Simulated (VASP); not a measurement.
# Band-edge properties of CsH (Pm-3m), part 2 of 6

The runs below take CsH at its given cell and follow the band edges through several levels. The start is a computed cell from the Materials Project.

VASP 6.6.1, plane waves and PAW; the level of theory is named at each step.

So far, least gap on mesh and path (eV): step 3 (bands on a dense mesh) 2.27.

## 4. Effective masses

Level of this step: LDA; plane waves and PAW (Cs_sv, H) (VASP).

Masses follow from the curvature at each edge; two step lengths test the parabola and the numerical noise.

INCAR

```
SYSTEM = CsH
PREC = Accurate
ENCUT = 400
EDIFF = 1E-08
NELM = 100
ISMEAR = 0
SIGMA = 0.02
LREAL = .FALSE.
ALGO = Normal
GGA = CA
NBANDS = 11
LORBIT = 11
LWAVE = .FALSE.
LCHARG = .FALSE.
KPAR = 4
```

POSCAR

```
CsH
1.0
    3.8184090000      0.0000000000      0.0000000000
    0.0000000000      3.8184090000      0.0000000000
    0.0000000000      0.0000000000      3.8184090000
Cs H
1 1
Direct
    0.0000000000      0.0000000000      0.0000000000
    0.5000000000      0.5000000000      0.5000000000
```

KPOINTS

```
Automatic mesh
0
Gamma
8 8 8
0 0 0
```

KPOINTS_OPT

```
points round the band edges
26
Reciprocal
  0.5000000000   0.5000000000   0.5000000000 1
  0.5000000000   0.0000000000   0.0000000000 1
  0.4951382507   0.5000000000   0.5000000000 1
  0.5048617493   0.5000000000   0.5000000000 1
  0.5000000000   0.4951382507   0.5000000000 1
  0.5000000000   0.5048617493   0.5000000000 1
  0.5000000000   0.5000000000   0.4951382507 1
  0.5000000000   0.5000000000   0.5048617493 1
  0.4817684400   0.5000000000   0.5000000000 1
  0.5182315600   0.5000000000   0.5000000000 1
  0.5000000000   0.4817684400   0.5000000000 1
  0.5000000000   0.5182315600   0.5000000000 1
  0.5000000000   0.5000000000   0.4817684400 1
  0.5000000000   0.5000000000   0.5182315600 1
  0.4951382507   0.0000000000   0.0000000000 1
  0.5048617493   0.0000000000   0.0000000000 1
  0.5000000000  -0.0048617493   0.0000000000 1
  0.5000000000   0.0048617493   0.0000000000 1
  0.5000000000   0.0000000000  -0.0048617493 1
  0.5000000000   0.0000000000   0.0048617493 1
  0.4817684400   0.0000000000   0.0000000000 1
  0.5182315600   0.0000000000   0.0000000000 1
  0.5000000000  -0.0182315600   0.0000000000 1
  0.5000000000   0.0182315600   0.0000000000 1
  0.5000000000   0.0000000000  -0.0182315600 1
  0.5000000000   0.0000000000   0.0182315600 1
```

PAW data sets: Cs_sv and H (LDA family, release 64).

On the command line:

```sh
$ mpirun -np 4 vasp_std
```

What it wrote:

```text
[... set-up lines as in an earlier step ...]
 entering main loop
       N       E                     dE             d eps       ncg     rms          rms(c)
[... 11 cycles as in an earlier step ...]
DAV:  12    -0.490361216737E+01    0.12624E-05   -0.48273E-06   893   0.856E-03    0.271E-03
DAV:  13    -0.490361219856E+01   -0.31193E-07   -0.32601E-07   845   0.262E-03    0.137E-03
DAV:  14    -0.490361218791E+01    0.10654E-07   -0.37156E-08   815   0.821E-04    0.422E-04
DAV:  15    -0.490361218914E+01   -0.12287E-08   -0.60763E-09   501   0.349E-04
   1 F= -.49036122E+01 E0= -.49036122E+01  d E =-.580208E-31
 Start KPOINTS_OPT (optional k-point list driver)
k-point batch [1-26\26]
       N       E                     dE             ncg
DAV:   1    -0.108042945769E+04   -0.89081E+04      572
DAV:   2    -0.213423260690E+04   -0.10538E+04      745
DAV:   3    -0.219072832682E+04   -0.56496E+02      680
DAV:   4    -0.219111176865E+04   -0.38344E+00      722
DAV:   5    -0.219111359948E+04   -0.18308E-02      667
DAV:   6    -0.219111361016E+04   -0.10684E-04      744
DAV:   7    -0.219111361022E+04   -0.58979E-07      690
DAV:   8    -0.219111361022E+04   -0.18449E-08      598
```

It took 5.6 s on 4 MPI ranks of AMD EPYC 7R43, shared host; peak memory 0.47 GiB.

Parts of OUTCAR (step 4):

```text
The static configuration has the point symmetry O_h .

 Found     35 irreducible k-points:

   NELECT =      10.0000    total number of electrons

 E-fermi :   0.8282

 k-point     2 :       0.1250    0.0000    0.0000
  band No.  band energies     occupation
      1     -21.1815      2.00000
      2      -7.5440      2.00000
      3      -7.2411      2.00000
      4      -7.2411      2.00000
      5      -1.2158      2.00000
      6       3.8187      0.00000
      7       4.0382      0.00000
      8       7.2081      0.00000
      9       8.8238      0.00000
     10       8.8238      0.00000
    ...

 k-point     3 :       0.2500    0.0000    0.0000
  band No.  band energies     occupation
      1     -21.1258      2.00000
      2      -8.1328      2.00000
      3      -7.1849      2.00000
      4      -7.1849      2.00000
      5      -0.6331      2.00000
      6       4.0727      0.00000
      7       4.1636      0.00000
      8       7.3683      0.00000
      9       7.6125      0.00000
     10       7.6125      0.00000
    ...

  Total       -0.6889725     -0.6889725     -0.6889725      0.0000000      0.0000000     -0.0000000
  in kB      -19.8273708    -19.8273708    -19.8273708      0.0000000      0.0000000     -0.0000000
  external PRESSURE =     -19.8273708 kB  Pullay stress =       0.0000000 kB

  FREE ENERGIE OF THE ION-ELECTRON SYSTEM (eV)
  ---------------------------------------------------
  free  energy   TOTEN  =        -4.9036121891 eV

  energy  without entropy=       -4.9036121891  energy(sigma->0) =       -4.90361219

[... 11 parts as in an earlier step ...]

[... 4 further parts left out ...]
```

This step gave:

```yaml
scf_cycles: 15
bands: 11
irreducible_k_points: 35
fermi_energy: 0.8282 eV
pressure: -1.983 GPa
```

Central differences; holes have negative curvature; an empty entry is left where the two steps give masses of opposite sign or over threefold apart, as a crossing or noise of an meV at the edge does, or a mass over 50. Effective masses along the Cartesian axes:

| edge | band from the gap | direction | step (Å⁻¹) | mass (electron masses) |
| --- | --- | --- | --- | --- |
| VBM | -1 | x | 0.008 | - |
| VBM | -1 | y | 0.008 | - |
| VBM | -1 | z | 0.008 | - |
| VBM | -1 | x | 0.03 | - |
| VBM | -1 | y | 0.03 | - |
| VBM | -1 | z | 0.03 | - |
| CBM | 1 | x | 0.008 | 0.2827 |
| CBM | 1 | y | 0.008 | 0.4027 |
| CBM | 1 | z | 0.008 | 0.4027 |
| CBM | 1 | x | 0.03 | 0.2839 |
| CBM | 1 | y | 0.03 | 0.4039 |
| CBM | 1 | z | 0.03 | 0.4039 |

The run ends at a pressure of -1.98 GPa.

## 5. Bands with spin-orbit coupling

This step: LDA, spin-orbit coupling; plane waves and PAW (Cs_sv, H) (VASP 6.6.1).

Spin-orbit coupling can split and shift the band edges, more so for heavy elements, so the bands are solved again with spinors.

INCAR

```
SYSTEM = CsH
PREC = Accurate
ENCUT = 400
EDIFF = 1E-06
NELM = 100
ISMEAR = 0
SIGMA = 0.02
LREAL = .FALSE.
ALGO = Normal
GGA = CA
LNONCOLLINEAR = .TRUE.
MAGMOM = 0 0 0 0 0 0
NBANDS = 22
GGA_COMPAT = .FALSE.
LASPH = .TRUE.
LSORBIT = .TRUE.
LORBIT = 11
LWAVE = .FALSE.
LCHARG = .FALSE.
KPAR = 4
ISIF = 2
```

POSCAR is that of step 4.

KPOINTS is that of step 4.

KPOINTS_OPT

```
Line mode
16
Line-mode
Reciprocal
  0.00000000   0.00000000   0.00000000 GAMMA
  0.00000000   0.50000000   0.00000000 X

  0.00000000   0.50000000   0.00000000 X
  0.50000000   0.50000000   0.00000000 M

  0.50000000   0.50000000   0.00000000 M
  0.00000000   0.00000000   0.00000000 GAMMA

  0.00000000   0.00000000   0.00000000 GAMMA
  0.50000000   0.50000000   0.50000000 R

  0.50000000   0.50000000   0.50000000 R
  0.00000000   0.50000000   0.00000000 X

  0.50000000   0.50000000   0.00000000 M
  0.50000000   0.50000000   0.50000000 R
```

On the command line:

```sh
$ mpirun -np 4 vasp_ncl
```

What it wrote:

```text
[... set-up lines as in an earlier step ...]
 entering main loop
       N       E                     dE             d eps       ncg     rms          rms(c)
DAV:   1     0.452801741275E+02    0.45280E+02   -0.34344E+03  1540   0.620E+02
DAV:   2    -0.189165344895E+01   -0.47172E+02   -0.44752E+02  1904   0.129E+02
DAV:   3    -0.571462431151E+01   -0.38230E+01   -0.38100E+01  1904   0.384E+01
DAV:   4    -0.574798139325E+01   -0.33357E-01   -0.33352E-01  1754   0.408E+00
DAV:   5    -0.574814784136E+01   -0.16645E-03   -0.16645E-03  1816   0.298E-01    0.324E+00
DAV:   6    -0.517235968582E+01    0.57579E+00   -0.53716E-01  1700   0.295E+00    0.133E+00
DAV:   7    -0.504985807240E+01    0.12250E+00   -0.56587E-01  1714   0.280E+00    0.620E-01
DAV:   8    -0.505322886111E+01   -0.33708E-02   -0.47600E-02  1660   0.842E-01    0.379E-01
DAV:   9    -0.505424147651E+01   -0.10126E-02   -0.27598E-03  1720   0.317E-01    0.236E-01
DAV:  10    -0.505227843692E+01    0.19630E-02   -0.41986E-03  1706   0.248E-01    0.260E-02
DAV:  11    -0.505233231255E+01   -0.53876E-04   -0.57494E-04  1714   0.955E-02    0.599E-03
DAV:  12    -0.505233236986E+01   -0.57313E-07   -0.10232E-05  1782   0.129E-02    0.444E-03
DAV:  13    -0.505233159729E+01    0.77257E-06   -0.23470E-06  1432   0.646E-03
   1 F= -.50523316E+01 E0= -.50523316E+01  d E =-.371112E-20  mag=    -0.0000    -0.0000     0.0000
 Start KPOINTS_OPT (optional k-point list driver)
k-point batch [1-35\96]
       N       E                     dE             ncg
DAV:   1    -0.120421766282E+04   -0.73497E+04     1540
DAV:   2    -0.297217141960E+04   -0.17680E+04     1878
DAV:   3    -0.311918386535E+04   -0.14701E+03     1992
DAV:   4    -0.312058441016E+04   -0.14005E+01     1800
DAV:   5    -0.312059233032E+04   -0.79202E-02     1930
DAV:   6    -0.312059239451E+04   -0.64193E-04     1860
DAV:   7    -0.312059239515E+04   -0.63960E-06     1756
[...]
k-point batch [71-96\96]
       N       E                     dE             ncg
DAV:   1     0.201660067023E+04   -0.86026E+04     1144
DAV:   2     0.835145994080E+03   -0.11815E+04     1490
DAV:   3     0.739326614569E+03   -0.95819E+02     1426
DAV:   4     0.738391358861E+03   -0.93526E+00     1326
DAV:   5     0.738386290093E+03   -0.50688E-02     1398
DAV:   6     0.738386251604E+03   -0.38489E-04     1348
DAV:   7     0.738386251241E+03   -0.36281E-06     1170
```

Run time: 34 s. Hardware: 4 MPI ranks; peak memory 0.89 GiB; 2.2 min of CPU time.

Parts of OUTCAR (step 5):

```text
   k-points           NKPTS =     35   k-points in BZ     NKDIM =     35   number of bands    NBANDS=     22

   NELECT =      10.0000    total number of electrons

 E-fermi :   0.7929

 k-point     1 :       0.0000    0.0000    0.0000
  band No.  band energies     occupation
    ...
      6      -6.7270      1.00000
      7      -6.7270      1.00000
      8      -6.7270      1.00000
      9      -1.4670      1.00000
     10      -1.4670      1.00000
     11       3.7203      0.00000
     12       3.7203      0.00000
     13       3.7203      0.00000
     14       3.7203      0.00000
     15       7.6314      0.00000
    ...

  Total       -0.6908866     -0.6908866     -0.6908866      0.0000000      0.0000000      0.0000000
  in kB      -19.8824543    -19.8824543    -19.8824543      0.0000000      0.0000000      0.0000000
  external PRESSURE =     -19.8824543 kB  Pullay stress =       0.0000000 kB

  FREE ENERGIE OF THE ION-ELECTRON SYSTEM (eV)
  ---------------------------------------------------
  free  energy   TOTEN  =        -5.0523315973 eV

  energy  without entropy=       -5.0523315973  energy(sigma->0) =       -5.05233160

 Spin-Orbit-Coupling matrix elements
 Ion:    1  E_soc:     -0.2977505
 Ion:    2  E_soc:     -0.0000000

 magnetization (x)
# of ion       s       p       d       tot
------------------------------------------
    1        0.000  -0.000   0.000   0.000
    2        0.000  -0.000   0.000   0.000
--------------------------------------------------
tot          0.000  -0.000   0.000   0.000

 magnetization (y)
# of ion       s       p       d       tot
------------------------------------------
    1       -0.000  -0.000   0.000   0.000
    2        0.000   0.000   0.000   0.000
--------------------------------------------------
tot          0.000  -0.000   0.000   0.000

 magnetization (z)
# of ion       s       p       d       tot
------------------------------------------
    1        0.000  -0.000   0.000   0.000
    2       -0.000  -0.000   0.000  -0.000
--------------------------------------------------
tot         -0.000  -0.000   0.000   0.000

[... 8 parts as in an earlier step ...]

[... 9 further parts left out ...]
```

Numbers from this step:

- SCF cycles: 13
- bands: 22
- free energy (TOTEN): -5.052 eV
- Fermi energy: 0.7929 eV
- pressure: -1.988 GPa
- least gap on mesh and path: 2.265 eV
- least direct gap on mesh and path: 2.423 eV

The spin moment in the PAW sphere vanishes on all atoms.

On-site spin-orbit energy by atom:

| atom | on-site spin-orbit energy (eV) |
| --- | --- |
| Cs1 | -0.298 |
| H2 | 0.000 |

Electronic bands along the path, in eV, zero at the valence-band top; v1 is the highest filled band, c1 the lowest empty one:

| point | v4 | v3 | v2 | v1 | c1 | c2 | c3 | c4 |
| --- | --- | --- | --- | --- | --- | --- | --- | --- |
| Γ | -7.40 | -7.40 | -2.14 | -2.14 | 3.05 | 3.05 | 3.05 | 3.05 |
| 0.47 of the way | -7.32 | -7.32 | -1.39 | -1.39 | 3.36 | 3.36 | 3.54 | 3.54 |
| X | -7.22 | -7.22 | -0.27 | -0.27 | 2.27 | 2.27 | 3.85 | 3.85 |
| 0.47 of the way | -7.42 | -7.42 | -0.73 | -0.73 | 3.17 | 3.17 | 5.09 | 5.09 |
| M | -7.42 | -7.42 | -1.35 | -1.35 | 4.09 | 4.09 | 6.19 | 6.19 |
| 0.53 of the way | -7.48 | -7.48 | -1.01 | -1.01 | 3.35 | 3.35 | 4.81 | 4.81 |
| Γ | -7.40 | -7.40 | -2.14 | -2.14 | 3.05 | 3.05 | 3.05 | 3.05 |
| 0.47 of the way | -7.97 | -7.97 | -0.83 | -0.83 | 4.52 | 4.52 | 4.59 | 4.59 |
| R | -8.48 | -8.48 | 0.00 | 0.00 | 2.42 | 2.42 | 2.42 | 2.42 |
| 0.47 of the way | -8.01 | -8.01 | -0.75 | -0.75 | 3.44 | 3.44 | 4.05 | 4.05 |
| X | -7.22 | -7.22 | -0.27 | -0.27 | 2.27 | 2.27 | 3.85 | 3.85 |
| jump to M | -7.42 | -7.42 | -1.35 | -1.35 | 4.09 | 4.09 | 6.19 | 6.19 |
| 0.47 of the way | -7.98 | -7.98 | -0.91 | -0.91 | 3.73 | 3.73 | 3.81 | 3.81 |
| R | -8.48 | -8.48 | 0.00 | 0.00 | 2.42 | 2.42 | 2.42 | 2.42 |

Of the projections kept (Cs, H), the largest for each band there; the rest of the weight can lie on other orbitals:

| point | v4 | v3 | v2 | v1 | c1 | c2 | c3 | c4 |
| --- | --- | --- | --- | --- | --- | --- | --- | --- |
| Γ | Cs 1.00 | Cs 1.00 | H 0.75 | H 0.75 | Cs 1.00 | Cs 1.00 | Cs 1.00 | Cs 1.00 |
| X | Cs 1.00 | Cs 1.00 | H 0.73 | H 0.73 | Cs 0.98 | Cs 0.98 | Cs 1.00 | Cs 1.00 |
| M | Cs 1.00 | Cs 1.00 | H 0.79 | H 0.79 | Cs 1.00 | Cs 1.00 | Cs 0.53 | Cs 0.53 |
| Γ | Cs 1.00 | Cs 1.00 | H 0.75 | H 0.75 | Cs 1.00 | Cs 1.00 | Cs 1.00 | Cs 1.00 |
| R | Cs 1.00 | Cs 1.00 | H 1.00 | H 1.00 | Cs 0.98 | Cs 0.98 | Cs 0.98 | Cs 0.98 |
| X | Cs 1.00 | Cs 1.00 | H 0.73 | H 0.73 | Cs 0.98 | Cs 0.98 | Cs 1.00 | Cs 1.00 |

## 6. Effective masses with spin-orbit coupling

The masses are taken again with the coupling, at the edges of the step before.

Edit INCAR of step 5 so:

```diff
@@ -3,3 +3,3 @@
 ENCUT = 400
-EDIFF = 1E-06
+EDIFF = 1E-08
 NELM = 100
@@ -20,2 +20 @@
 KPAR = 4
-ISIF = 2
```

POSCAR is that of step 5.

KPOINTS is that of step 5.

KPOINTS_OPT

```
points round the band edges
26
Reciprocal
  0.5000000000   0.5000000000   0.5000000000 1
  0.5000000000   0.0000000000   0.0000000000 1
  0.4951382507   0.5000000000   0.5000000000 1
  0.5048617493   0.5000000000   0.5000000000 1
  0.5000000000   0.4951382507   0.5000000000 1
  0.5000000000   0.5048617493   0.5000000000 1
  0.5000000000   0.5000000000   0.4951382507 1
  0.5000000000   0.5000000000   0.5048617493 1
  0.4817684400   0.5000000000   0.5000000000 1
  0.5182315600   0.5000000000   0.5000000000 1
  0.5000000000   0.4817684400   0.5000000000 1
  0.5000000000   0.5182315600   0.5000000000 1
  0.5000000000   0.5000000000   0.4817684400 1
  0.5000000000   0.5000000000   0.5182315600 1
  0.4951382507   0.0000000000   0.0000000000 1
  0.5048617493   0.0000000000   0.0000000000 1
  0.5000000000  -0.0048617493   0.0000000000 1
  0.5000000000   0.0048617493   0.0000000000 1
  0.5000000000   0.0000000000  -0.0048617493 1
  0.5000000000   0.0000000000   0.0048617493 1
  0.4817684400   0.0000000000   0.0000000000 1
  0.5182315600   0.0000000000   0.0000000000 1
  0.5000000000  -0.0182315600   0.0000000000 1
  0.5000000000   0.0182315600   0.0000000000 1
  0.5000000000   0.0000000000  -0.0182315600 1
  0.5000000000   0.0000000000   0.0182315600 1
```

On the command line:

```sh
$ mpirun -np 4 vasp_ncl
```

What it wrote:

```text
[... set-up lines as in an earlier step ...]
 entering main loop
       N       E                     dE             d eps       ncg     rms          rms(c)
[... 11 cycles as in an earlier step ...]
DAV:  12    -0.505233236986E+01   -0.57315E-07   -0.10232E-05  1790   0.129E-02    0.444E-03
DAV:  13    -0.505233159882E+01    0.77104E-06   -0.23620E-06  1712   0.646E-03    0.106E-03
DAV:  14    -0.505233160456E+01   -0.57402E-08   -0.10359E-07  1758   0.143E-03    0.481E-04
DAV:  15    -0.505233160521E+01   -0.64813E-09   -0.35630E-09   988   0.371E-04
   1 F= -.50523316E+01 E0= -.50523316E+01  d E =-.124673E-19  mag=    -0.0000    -0.0000     0.0000
 Start KPOINTS_OPT (optional k-point list driver)
k-point batch [1-26\26]
       N       E                     dE             ncg
DAV:   1    -0.961518544891E+03   -0.80342E+04     1144
DAV:   2    -0.218177192401E+04   -0.12203E+04     1506
DAV:   3    -0.227760590481E+04   -0.95834E+02     1354
DAV:   4    -0.227857276359E+04   -0.96686E+00     1460
DAV:   5    -0.227857873276E+04   -0.59692E-02     1362
DAV:   6    -0.227857878103E+04   -0.48272E-04     1494
DAV:   7    -0.227857878152E+04   -0.48487E-06     1354
DAV:   8    -0.227857878152E+04   -0.54688E-08     1262
```

Run time: 25 s. Hardware: 4 MPI ranks; peak memory 0.83 GiB; 95 s of CPU time.

Parts of OUTCAR (step 6):

```text
   NELECT =      10.0000    total number of electrons

 E-fermi :   0.7908

 k-point     1 :       0.0000    0.0000    0.0000
  band No.  band energies     occupation
    ...
      6      -6.7269      1.00000
      7      -6.7269      1.00000
      8      -6.7269      1.00000
      9      -1.4670      1.00000
     10      -1.4670      1.00000
     11       3.7204      0.00000
     12       3.7204      0.00000
     13       3.7204      0.00000
     14       3.7204      0.00000
     15       7.6314      0.00000
    ...

  Total       -0.6923963     -0.6923963     -0.6923963     -0.0000000      0.0000000      0.0000000
  in kB      -19.9259016    -19.9259016    -19.9259016     -0.0000000      0.0000000      0.0000000
  external PRESSURE =     -19.9259016 kB  Pullay stress =       0.0000000 kB

 POSITION                                       TOTAL-FORCE (eV/Angst)
 -----------------------------------------------------------------------------------
      0.00000      0.00000      0.00000         0.000000      0.000000      0.000000
      1.90920      1.90920      1.90920         0.000000      0.000000      0.000000
 -----------------------------------------------------------------------------------
    total drift:                               -0.000000      0.000000      0.000000

  FREE ENERGIE OF THE ION-ELECTRON SYSTEM (eV)
  ---------------------------------------------------
  free  energy   TOTEN  =        -5.0523316052 eV

  energy  without entropy=       -5.0523316052  energy(sigma->0) =       -5.05233161

 Spin-Orbit-Coupling matrix elements
 Ion:    1  E_soc:     -0.2977489
 Ion:    2  E_soc:     -0.0000000

 magnetization (x)
# of ion       s       p       d       tot
------------------------------------------
    1       -0.000   0.000   0.000   0.000
    2        0.000   0.000   0.000   0.000
--------------------------------------------------
tot         -0.000   0.000   0.000   0.000

 magnetization (y)
# of ion       s       p       d       tot
------------------------------------------
    1       -0.000   0.000   0.000   0.000
    2        0.000  -0.000   0.000  -0.000
--------------------------------------------------
tot         -0.000   0.000   0.000   0.000

 magnetization (z)
# of ion       s       p       d       tot
------------------------------------------
    1        0.000   0.000  -0.000  -0.000
    2        0.000   0.000   0.000   0.000
--------------------------------------------------
tot          0.000   0.000  -0.000  -0.000

[... 9 parts as in an earlier step ...]

[... 8 further parts left out ...]
```

Numbers from this step:

```yaml
scf_cycles: 15
fermi_energy: 0.7908 eV
pressure: -1.993 GPa
```

The spin moment in the PAW sphere vanishes on all atoms.

On-site spin-orbit energy by atom:

| atom | on-site spin-orbit energy (eV) |
| --- | --- |
| Cs1 | -0.298 |
| H2 | 0.000 |

Central differences; holes have negative curvature; an empty entry is left where the two steps give masses of opposite sign or over threefold apart, as a crossing or noise of an meV at the edge does, or a mass over 50. Effective masses along the Cartesian axes:

| edge | band from the gap | direction | step (Å⁻¹) | mass (electron masses) |
| --- | --- | --- | --- | --- |
| VBM | -1 | x | 0.008 | - |
| VBM | -2 | x | 0.008 | - |
| VBM | -1 | y | 0.008 | - |
| VBM | -2 | y | 0.008 | - |
| VBM | -1 | z | 0.008 | - |
| VBM | -2 | z | 0.008 | - |
| VBM | -1 | x | 0.03 | - |
| VBM | -2 | x | 0.03 | - |
| VBM | -1 | y | 0.03 | - |
| VBM | -2 | y | 0.03 | - |
| VBM | -1 | z | 0.03 | - |
| VBM | -2 | z | 0.03 | - |
| CBM | 1 | x | 0.008 | 0.2818 |
| CBM | 2 | x | 0.008 | 0.2818 |
| CBM | 1 | y | 0.008 | 0.4018 |
| CBM | 2 | y | 0.008 | 0.4018 |
| CBM | 1 | z | 0.008 | 0.4018 |
| CBM | 2 | z | 0.008 | 0.4018 |
| CBM | 1 | x | 0.03 | 0.283 |
| CBM | 2 | x | 0.03 | 0.283 |
| CBM | 1 | y | 0.03 | 0.4029 |
| CBM | 2 | y | 0.03 | 0.4029 |
| CBM | 1 | z | 0.03 | 0.4029 |
| CBM | 2 | z | 0.03 | 0.4029 |

[end of part 2 of 6]

[Lines on the potential files, build, host, timing and source positions are cut from VASP's logs without a mark.]

[Logs are printed without paths, hosts, clocks, repeated set-up lines and the standing remarks that a program may print on its own settings, such as how far it seeks lower states.]

[Hosts, paths, dates, database ids (printed as entryN), source tags and the programs' standing remarks are cut or masked in the printed files.]

[In band tables of VASP the shares of atoms and orbitals are scaled to a sum of 1 inside the atoms' spheres.]

[Gaps and slopes under strain along one axis are those of the sampled path and mesh points; where strain splits equal valleys, another of them can be the edge.]
